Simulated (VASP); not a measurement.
# LaHg (P1) in VASP: a series of runs

The runs below take LaHg through single point, with r2SCAN.

Everything below comes from runs of VASP 6.6.1. Logs are shortened: lines on timing, memory, paths and dates and some standing lists are left out, and cuts for length are marked.

### 1 The cell of the first run

The typed cell holds 2 atoms: a = 3.864 Å, b = 3.864 Å, c = 3.864 Å, α = 90.00°, β = 90.00°, γ = 90.00°.

### 2 Single point, r2SCAN

POSCAR reads:

```
LaHg
1.0
    3.8640000000      0.0000000000      0.0000000000
    0.0000000000      3.8640000000      0.0000000000
    0.0000000000      0.0000000000      3.8640000000
La Hg
1 1
Direct
    0.4998539959      0.4911100000      0.4974200000
    0.9957200000      0.0088200000      0.0038100000
```

INCAR.step1 reads:

```
SYSTEM = LaHg
ALGO     = Normal         ! electronic algorithm
EDIFF    = 1E-4           ! SCF threshold, eV
ENCUT    = 520            ! plane-wave cutoff, eV
GGA      = PE             ! functional
ISMEAR   = -1             ! smearing method
LASPH    = .True.         ! aspherical terms in the spheres
LCHARG   = .False.        ! write CHGCAR
LREAL    = .False.        ! projectors in reciprocal space
LWAVE    = .True.         ! write WAVECAR
NBANDS   = 18             ! bands
NELM     = 80             ! most SCF steps
PREC     = Accurate       ! precision mode
SIGMA    = 0.15           ! smearing width, eV
```

INCAR.step2 reads:

```
SYSTEM = LaHg
ALGO     = Normal         ! electronic algorithm
EDIFF    = 1E-7           ! SCF threshold, eV
ENCUT    = 520            ! plane-wave cutoff, eV
ISIF     = 2              ! what is computed and relaxed
ISMEAR   = -1             ! smearing method
ISTART   = 1            
LASPH    = .True.         ! aspherical terms in the spheres
LCHARG   = .False.        ! write CHGCAR
LMIXTAU  = .True.       
LREAL    = .False.        ! projectors in reciprocal space
LWAVE    = .False.        ! write WAVECAR
METAGGA  = R2SCAN         ! meta-GGA
NBANDS   = 18             ! bands
NELM     = 80             ! most SCF steps
PREC     = Accurate       ! precision mode
SIGMA    = 0.15           ! smearing width, eV
```

KPOINTS reads:

```
k-points
0
Gamma
  5 5 5
  0 0 0
```

Potentials or basis: VASP PAW PBE potentials, release 64 (La, Hg).

Started as:

```
> cat potpaw_PBE.64/La/POTCAR potpaw_PBE.64/Hg/POTCAR > POTCAR
> cp INCAR.step1 INCAR
> mpirun -np 1 vasp_std > vasp.out
> cp INCAR.step2 INCAR
> mpirun -np 1 vasp_std > vasp.out
```

OUTCAR:

```text
SYSTEM = LaHg
   EDIFF = 1E-7
   ENCUT = 520
   ISIF = 2
   ISMEAR = -1
   ISTART = 1
   LASPH = .True.
   LREAL = .False.
   METAGGA = R2SCAN
   NELM = 80
   PREC = Accurate

 ion  position               nearest neighbor table
   1  0.500  0.491  0.497-   2 3.28   2 3.30   2 3.31   2 3.33   2 3.36   2 3.38   2 3.39   2 3.41

   2  0.996  0.009  0.004-   1 3.28   1 3.30   1 3.31   1 3.33   1 3.36   1 3.38   1 3.39   1 3.41

  LATTYP: Found a simple cubic cell.
 ALAT       =     3.8640000000

  Lattice vectors:

 A1 = (   3.8640000000,   0.0000000000,   0.0000000000)
 A2 = (   0.0000000000,   3.8640000000,   0.0000000000)
 A3 = (   0.0000000000,   0.0000000000,   3.8640000000)

Analysis of symmetry for initial positions (statically):
=====================================================================
 Subroutine PRICEL returns:
 Original cell was already a primitive cell.

 Routine SETGRP: Setting up the symmetry group for a
 simple cubic supercell.

 Subroutine GETGRP returns: Found  1 space group operations
 (whereof  1 operations were pure point group operations)
 out of a pool of 48 trial point group operations.

The static configuration has the point symmetry C_1 .

Analysis of symmetry for dynamics (positions and initial velocities):
=====================================================================
 Subroutine PRICEL returns:
 Original cell was already a primitive cell.

 Routine SETGRP: Setting up the symmetry group for a
 simple cubic supercell.

 Subroutine GETGRP returns: Found  1 space group operations
 (whereof  1 operations were pure point group operations)
 out of a pool of 48 trial point group operations.

The dynamic configuration has the point symmetry C_1 .

 Subroutine INISYM returns: Found  1 space group operations
 (whereof  1 operations are pure point group operations),
 and found     1 'primitive' translations

----------------------------------------------------------------------------------------

                                     Primitive cell

  volume of cell :      57.6914

  direct lattice vectors                    reciprocal lattice vectors
     3.864000000  0.000000000  0.000000000     0.258799172  0.000000000  0.000000000
     0.000000000  3.864000000  0.000000000     0.000000000  0.258799172  0.000000000
     0.000000000  0.000000000  3.864000000     0.000000000  0.000000000  0.258799172

  length of vectors
     3.864000000  3.864000000  3.864000000     0.258799172  0.258799172  0.258799172

  position of ions in fractional coordinates (direct lattice)
     0.499853996  0.491110000  0.497420000
     0.995720000  0.008820000  0.003810000

  ion indices of the primitive-cell ions
   primitive index   ion index
                 1           1
                 2           2

----------------------------------------------------------------------------------------

 KPOINTS: k-points

Automatic generation of k-mesh.
 Grid dimensions read from file:
 generate k-points for:    5    5    5

 Generating k-lattice:

  Cartesian coordinates                     Fractional coordinates (reciprocal lattice)
     0.051759834  0.000000000  0.000000000     0.200000000  0.000000000  0.000000000
     0.000000000  0.051759834  0.000000000     0.000000000  0.200000000  0.000000000
     0.000000000  0.000000000  0.051759834     0.000000000  0.000000000  0.200000000

  Length of vectors
     0.051759834  0.051759834  0.051759834

  Shift w.r.t. Gamma in fractional coordinates (k-lattice)
     0.000000000  0.000000000  0.000000000

 Subroutine IBZKPT returns following result:
 ===========================================

 Found     63 irreducible k-points:

 Following reciprocal coordinates:
            Coordinates               Weight
  0.000000  0.000000  0.000000      1.000000
  0.200000  0.000000  0.000000      2.000000
  0.000000  0.200000  0.000000      2.000000
  0.000000  0.000000  0.200000      2.000000
  0.400000  0.000000  0.000000      2.000000
  0.000000  0.400000  0.000000      2.000000
[... 16 lines left out ...]
  0.000000 -0.200000  0.400000      2.000000
  0.400000 -0.200000  0.000000      2.000000
 [... further k-points ...]
   k-points           NKPTS =     63   k-points in BZ     NKDIM =     63   number of bands    NBANDS=     18
   number of dos      NEDOS =    301   number of ions     NIONS =      2
   total plane-waves  NPLWV =  27000
   dimension x,y,z NGX =    30 NGY =   30 NGZ =   30
   dimension x,y,z NGXF=    60 NGYF=   60 NGZF=   60
   ions per type =               1   1
   NGX,Y,Z   is equivalent  to a cutoff of  12.91, 12.91, 12.91 a.u.
   NGXF,Y,Z  is equivalent  to a cutoff of  25.81, 25.81, 25.81 a.u.
 SYSTEM =  LaHg
   PREC   = accura    normal or accurate (medium, high low for compatibility)
   ISTART =      1    job   : 0-new  1-cont  2-samecut
   ICHARG =      0    charge: 1-file 2-atom 10-const
   ISPIN  =      1    spin polarized calculation?
   LNONCOLLINEAR =      F non collinear calculations
   LSORBIT =      F    spin-orbit coupling
   LASPH  =      T    aspherical Exc in radial PAW
   ENCUT  =  520.0 eV  38.22 Ry    6.18 a.u.   7.18  7.18  7.18*2*pi/ulx,y,z
   NELM   =     80;   NELMIN=  2; NELMDL=  0     # of ELM steps
   EDIFF  = 0.1E-06   stopping-criterion for ELM
   LREAL  =      F    real-space projection
   EDIFFG = 0.1E-05   stopping-criterion for IOM
   NSW    =      0    number of steps for IOM
   IBRION =     -1    ionic relax: 0-MD 1-quasi-New 2-CG
   NFREE  =      0    steps in history (QN), initial steepest desc. (CG)
   ISIF   =      2    stress and relaxation
   ISYM   =      2    0-nonsym 1-usesym 2-fastsym
   POTIM  = 0.5000    time-step for ionic-motion
   TEBEG  =    0.0;   TEEND  =   0.0 temperature during run
   PSTRESS=    0.0 pullay stress
   NELECT =      23.0000    total number of electrons
   NUPDOWN=      -1.0000    fix difference up-down
   EMIN   =  10.00;   EMAX   =-10.00  energy-range for DOS
   EFERMI =   0.00;   METHOD = LEGACY
   ISMEAR =    -1;   SIGMA  =   0.15  broadening in eV -4-tet -1-fermi 0-gaus
   EFERMI_NEDOS =   21; number of points for ismear=-14 and -15
   IALGO  =     38    algorithm
   IMIX   =      4    mixing-type and parameters
     AMIX     =   0.40;   BMIX     =  1.00
     AMIX_MAG =   1.60;   BMIX_MAG =  1.00
[... 13 lines left out ...]
 maximum number of plane-waves:      1562
 NGX is ok and might be reduce to    30
   NGX = 15   NGY = 15   NGZ = 15

 number of electron      23.0000002 magnetization

 Free energy of the ion-electron system (eV)
  ---------------------------------------------------
  ext. energy  EPLUGINS =         0.00000000
  ---------------------------------------------------
  free energy    TOTEN  =       -80.34416392 eV

  energy without entropy =      -80.20342999  energy(sigma->0) =      -80.27379695

 E-fermi :   6.7021     XC(G=0): -10.9885

 val. band max:        6.6968114659   @ k =   0.0000   0.4000   0.0000
 cond. band min:       6.7320563815   @ k =   0.2000   0.0000   0.0000
 fundamental gap:      0.0352449156
 Fermi energy:         6.7020634770

 k-point     1 :       0.0000    0.0000    0.0000
  band No.  band energies     occupation
      1     -27.6953      2.00000
      2     -10.7148      2.00000
      3     -10.7142      2.00000
      4     -10.7124      2.00000
      5      -1.3085      2.00000
      6      -1.3043      2.00000
[... 10 lines left out ...]
     17       8.5814      0.00001
     18       8.5819      0.00001

 k-point     2 :       0.2000    0.0000    0.0000
  band No.  band energies     occupation
      1     -27.6778      2.00000
      2     -10.9605      2.00000
      3     -10.7001      2.00000
      4     -10.6979      2.00000
      5      -1.2673      2.00000
      6      -1.1331      2.00000
[... 10 lines left out ...]
     17       8.6223      0.00001
     18       8.6225      0.00001

 k-point     3 :       0.0000    0.2000    0.0000
  band No.  band energies     occupation
      1     -27.6778      2.00000
      2     -10.9586      2.00000
      3     -10.7001      2.00000
      4     -10.6997      2.00000
      5      -1.2697      2.00000
      6      -1.1304      2.00000
[... 10 lines left out ...]
     17       8.6223      0.00001
     18       8.6223      0.00001

 k-point     4 :       0.0000    0.0000    0.2000
  band No.  band energies     occupation
      1     -27.6778      2.00000
      2     -10.9603      2.00000
      3     -10.7001      2.00000
      4     -10.6980      2.00000
      5      -1.2675      2.00000
      6      -1.1329      2.00000
[... 10 lines left out ...]
     17       8.6223      0.00001
     18       8.6225      0.00001

 k-point     5 :       0.4000    0.0000    0.0000
  band No.  band energies     occupation
      1     -27.6492      2.00000
      2     -11.3274      2.00000
      3     -10.6766      2.00000
      4     -10.6741      2.00000
      5      -1.2038      2.00000
      6      -0.8719      2.00000
[... 10 lines left out ...]
     17       8.6929      0.00000
     18       8.6938      0.00000

 k-point     6 :       0.0000    0.4000    0.0000
  band No.  band energies     occupation
      1     -27.6493      2.00000
      2     -11.3252      2.00000
      3     -10.6766      2.00000
      4     -10.6761      2.00000
      5      -1.2054      2.00000
      6      -0.8692      2.00000
[... 10 lines left out ...]
     17       8.6934      0.00000
     18       8.6936      0.00000

 k-point     7 :       0.0000    0.0000    0.4000
  band No.  band energies     occupation
      1     -27.6492      2.00000
      2     -11.3272      2.00000
      3     -10.6766      2.00000
      4     -10.6743      2.00000
      5      -1.2039      2.00000
      6      -0.8717      2.00000
[... 10 lines left out ...]
     17       8.6931      0.00000
     18       8.6937      0.00000

 k-point     8 :       0.2000    0.2000    0.0000
  band No.  band energies     occupation
      1     -27.6609      2.00000
      2     -10.9569      2.00000
      3     -10.9027      2.00000
      4     -10.6811      2.00000
      5      -1.1910      2.00000
      6      -1.0263      2.00000
[... 10 lines left out ...]
     17       8.6594      0.00000
     18       8.6771      0.00000
[... 229 lines left out ...]
     17       8.7368      0.00000
     18       8.7519      0.00000

 k-point    20 :       0.0000   -0.4000    0.2000
  band No.  band energies     occupation
      1     -27.6333      2.00000
      2     -11.2765      2.00000
      3     -10.8819      2.00000
      4     -10.6507      2.00000
      5      -1.1499      2.00000
      6      -1.0008      2.00000
[... 10 lines left out ...]
     17       8.7363      0.00000
     18       8.7507      0.00000

 k-point    21 :      -0.2000    0.0000    0.4000
  band No.  band energies     occupation
      1     -27.6333      2.00000
      2     -11.2786      2.00000
      3     -10.8820      2.00000
      4     -10.6487      2.00000
      5      -1.1488      2.00000
      6      -1.0019      2.00000
[... 10 lines left out ...]
     17       8.7364      0.00000
     18       8.7490      0.00000

 k-point    22 :       0.4000    0.0000    0.2000
  band No.  band energies     occupation
      1     -27.6333      2.00000
      2     -11.2788      2.00000
      3     -10.8819      2.00000
      4     -10.6487      2.00000
      5      -1.1487      2.00000
      6      -1.0022      2.00000
[... 10 lines left out ...]
     17       8.7363      0.00000
     18       8.7493      0.00000

 k-point    23 :       0.0000   -0.2000    0.4000
  band No.  band energies     occupation
      1     -27.6333      2.00000
      2     -11.2786      2.00000
      3     -10.8799      2.00000
      4     -10.6507      2.00000
      5      -1.1495      2.00000
      6      -1.0015      2.00000
[... 10 lines left out ...]
     17       8.7364      0.00000
     18       8.7524      0.00000

 k-point    24 :       0.4000   -0.2000    0.0000
  band No.  band energies     occupation
      1     -27.6333      2.00000
      2     -11.2789      2.00000
      3     -10.8798      2.00000
      4     -10.6506      2.00000
      5      -1.1497      2.00000
      6      -1.0010      2.00000
[... 10 lines left out ...]
     17       8.7367      0.00000
     18       8.7531      0.00000

 [... further k-points ...]
[... 5 lines left out ...]
  --------------------------------------------------------------------------------------
  -------------------------------------------------------------------------------------
  Total        0.5055790      0.4991301      0.5050342     -0.0111883      0.0172838     -0.0040816
  in kB       14.0406850     13.8615875     14.0255541     -0.3107170      0.4799982     -0.1133511
  external PRESSURE =      13.9759422 kB  Pullay stress =       0.0000000 kB

 VOLUME and BASIS-vectors are now :
 -----------------------------------------------------------------------------
  energy-cutoff  :      520.00
  volume of cell :       57.69
      direct lattice vectors                 reciprocal lattice vectors
     3.864000000  0.000000000  0.000000000     0.258799172  0.000000000  0.000000000
     0.000000000  3.864000000  0.000000000     0.000000000  0.258799172  0.000000000
     0.000000000  0.000000000  3.864000000     0.000000000  0.000000000  0.258799172

 POSITION                                       TOTAL-FORCE (eV/Angst)
 -----------------------------------------------------------------------------------
      1.93144      1.89765      1.92203        -0.034477      0.145430      0.054463
      3.84746      0.03408      0.01472         0.034477     -0.145430     -0.054463
 -----------------------------------------------------------------------------------
    total drift:                               -0.000037     -0.000210      0.002550

  FREE ENERGIE OF THE ION-ELECTRON SYSTEM (eV)
  ---------------------------------------------------
  free  energy   TOTEN  =       -80.3441639154 eV

  energy  without entropy=      -80.2034299851  energy(sigma->0) =      -80.27379695
```

Wall time 7.6 min (1 thread of Intel Xeon 8259CL, shared host); peak memory 0.24 GiB.

Results:

```
Free energy            : -80.3442 eV
Pressure               : 1.4 GPa
Largest force          : 0.159 eV/Å
Band gap on the k mesh : zero (an odd number of electrons rules out a gap without spin polarisation)
```

Forces in eV/Å, atoms in the order of the input:
```
La  -0.034  0.145  0.054
Hg   0.034 -0.145 -0.054
```

Caveat: the PAW data sets were made with another functional, which shifts forces and pressure a little; spin-orbit coupling is left out, which moves the levels of the heavy elements.

### 3 Single point, r2SCAN

Changes to POSCAR since step 2:

```diff
@@ -8,3 +8,3 @@
 Direct
-    0.4998539959      0.4911100000      0.4974200000
+    0.4972660041      0.4911100000      0.4974200000
     0.9957200000      0.0088200000      0.0038100000
```

INCAR.step1 reads:

```
SYSTEM = LaHg
PREC = Accurate
ENCUT = 520
ISMEAR = -1
SIGMA = 0.15
LREAL = .FALSE.
LASPH = .TRUE.
NELM = 60
NBANDS = 18
GGA = PE
ALGO = Normal
EDIFF = 1E-4
LWAVE = .TRUE.
LCHARG = .FALSE.
```

INCAR.step2 reads:

```
SYSTEM = LaHg
PREC = Accurate
ENCUT = 520
EDIFF = 1E-6
ISMEAR = -1
SIGMA = 0.15
LREAL = .FALSE.
LASPH = .TRUE.
NELM = 60
ALGO = Normal
ISIF = 2
LWAVE = .FALSE.
LCHARG = .FALSE.
METAGGA = R2SCAN
LMIXTAU = .TRUE.
NBANDS = 18
ISTART = 1
```

KPOINTS reads:

```
Automatic mesh
0
G
  5 5 5
  0 0 0
```

Potentials or basis: VASP PAW PBE potentials, release 64 (La, Hg).

Started as:

```
> cat potpaw_PBE.64/La/POTCAR potpaw_PBE.64/Hg/POTCAR > POTCAR
> cp INCAR.step1 INCAR
> mpirun -np 1 vasp_std > vasp.out
> cp INCAR.step2 INCAR
> mpirun -np 1 vasp_std > vasp.out
```

It took 7.3 min on 1 thread of Intel Xeon 8259CL, shared host; peak memory 0.24 GiB.

The run converged. Its results:

```
Free energy            : -80.3444 eV
Pressure               : 1.4 GPa
Largest force          : 0.156 eV/Å
Band gap on the k mesh : zero (an odd number of electrons rules out a gap without spin polarisation)
```

Forces in eV/Å, atoms in the order of the input:
```
La  -0.012  0.145  0.054
Hg   0.012 -0.145 -0.054
```

Levels at points of the mesh, in eV from the Fermi level:
| k point | band 8 | band 9 | band 10 | band 11 | band 12 | band 13 | band 14 | band 15 |
| --- | --- | --- | --- | --- | --- | --- | --- | --- |
| (0.00, 0.00, 0.00) | -7.56 | -7.56 | -7.37 | 0.05 | 0.07 | 1.72 | 1.72 | 1.73 |

Caveat: the PAW data sets were made with another functional, which shifts forces and pressure a little; spin-orbit coupling is left out, which moves the levels of the heavy elements.

### 4 Single point, r2SCAN

Changes to POSCAR since step 3:

```diff
@@ -8,3 +8,3 @@
 Direct
-    0.4972660041      0.4911100000      0.4974200000
+    0.5037359834      0.4911100000      0.4974200000
     0.9957200000      0.0088200000      0.0038100000
```

INCAR.step1 reads:

```
PREC     = Accurate       # precision mode
ENCUT    = 520            # plane-wave cutoff, eV
ISMEAR   = -1             # smearing method
SIGMA    = 0.15           # smearing width, eV
LREAL    = F              # projectors in reciprocal space
LASPH    = T              # aspherical terms in the spheres
NELM     = 60             # most SCF steps
NBANDS   = 18             # bands
GGA      = PE             # functional
ALGO     = Normal         # electronic algorithm
EDIFF    = 1E-4           # SCF threshold, eV
LWAVE    = T              # write WAVECAR
LCHARG   = F              # write CHGCAR
```

INCAR.step2 reads:

```
PREC     = Accurate       # precision mode
ENCUT    = 520            # plane-wave cutoff, eV
EDIFF    = 1E-6           # SCF threshold, eV
ISMEAR   = -1             # smearing method
SIGMA    = 0.15           # smearing width, eV
LREAL    = F              # projectors in reciprocal space
LASPH    = T              # aspherical terms in the spheres
NELM     = 60             # most SCF steps
ALGO     = Normal         # electronic algorithm
ISIF     = 2              # what is computed and relaxed
LWAVE    = F              # write WAVECAR
LCHARG   = F              # write CHGCAR
METAGGA  = R2SCAN         # meta-GGA
LMIXTAU  = T            
NBANDS   = 18             # bands
ISTART   = 1
```

KPOINTS reads:

```
Automatic mesh
0
Gamma
  5 5 5
```

Started as:

```
> cat potpaw_PBE.64/La/POTCAR potpaw_PBE.64/Hg/POTCAR > POTCAR
> cp INCAR.step1 INCAR
> mpirun -np 1 vasp_std > vasp.out
> cp INCAR.step2 INCAR
> mpirun -np 1 vasp_std > vasp.out
```

Wall time 7.1 min (1 thread of Intel Xeon 8259CL, shared host); peak memory 0.24 GiB.

It converged, with:

* Free energy: -80.3434 eV
* Pressure: 1.4 GPa
* Largest force: 0.170 eV/Å
* Band gap on the k mesh: zero (an odd number of electrons rules out a gap without spin polarisation)

Forces on the atoms (eV/Å):
```
La  -0.068  0.146  0.054
Hg   0.068 -0.146 -0.054
```

Stress tensor (GPa, compression positive):
```
 1.40 -0.06 -0.02
-0.06  1.39  0.05
-0.02  0.05  1.41
```

Levels at points of the mesh, in eV from the Fermi level:
```csv
k point,band 7,band 8,band 9,band 10,band 11,band 12,band 13,band 14,band 15,band 16
"(0.00, 0.00, 0.00)",-7.56,-7.56,-7.56,-7.37,0.05,0.06,1.72,1.72,1.73,1.88
```

Caveat: the PAW data sets were made with another functional, which shifts forces and pressure a little; spin-orbit coupling is left out, which moves the levels of the heavy elements.

(Part 1 of 2 ends here.)

The gap in the log of VASP goes by the Fermi energy; the results here count the filled bands.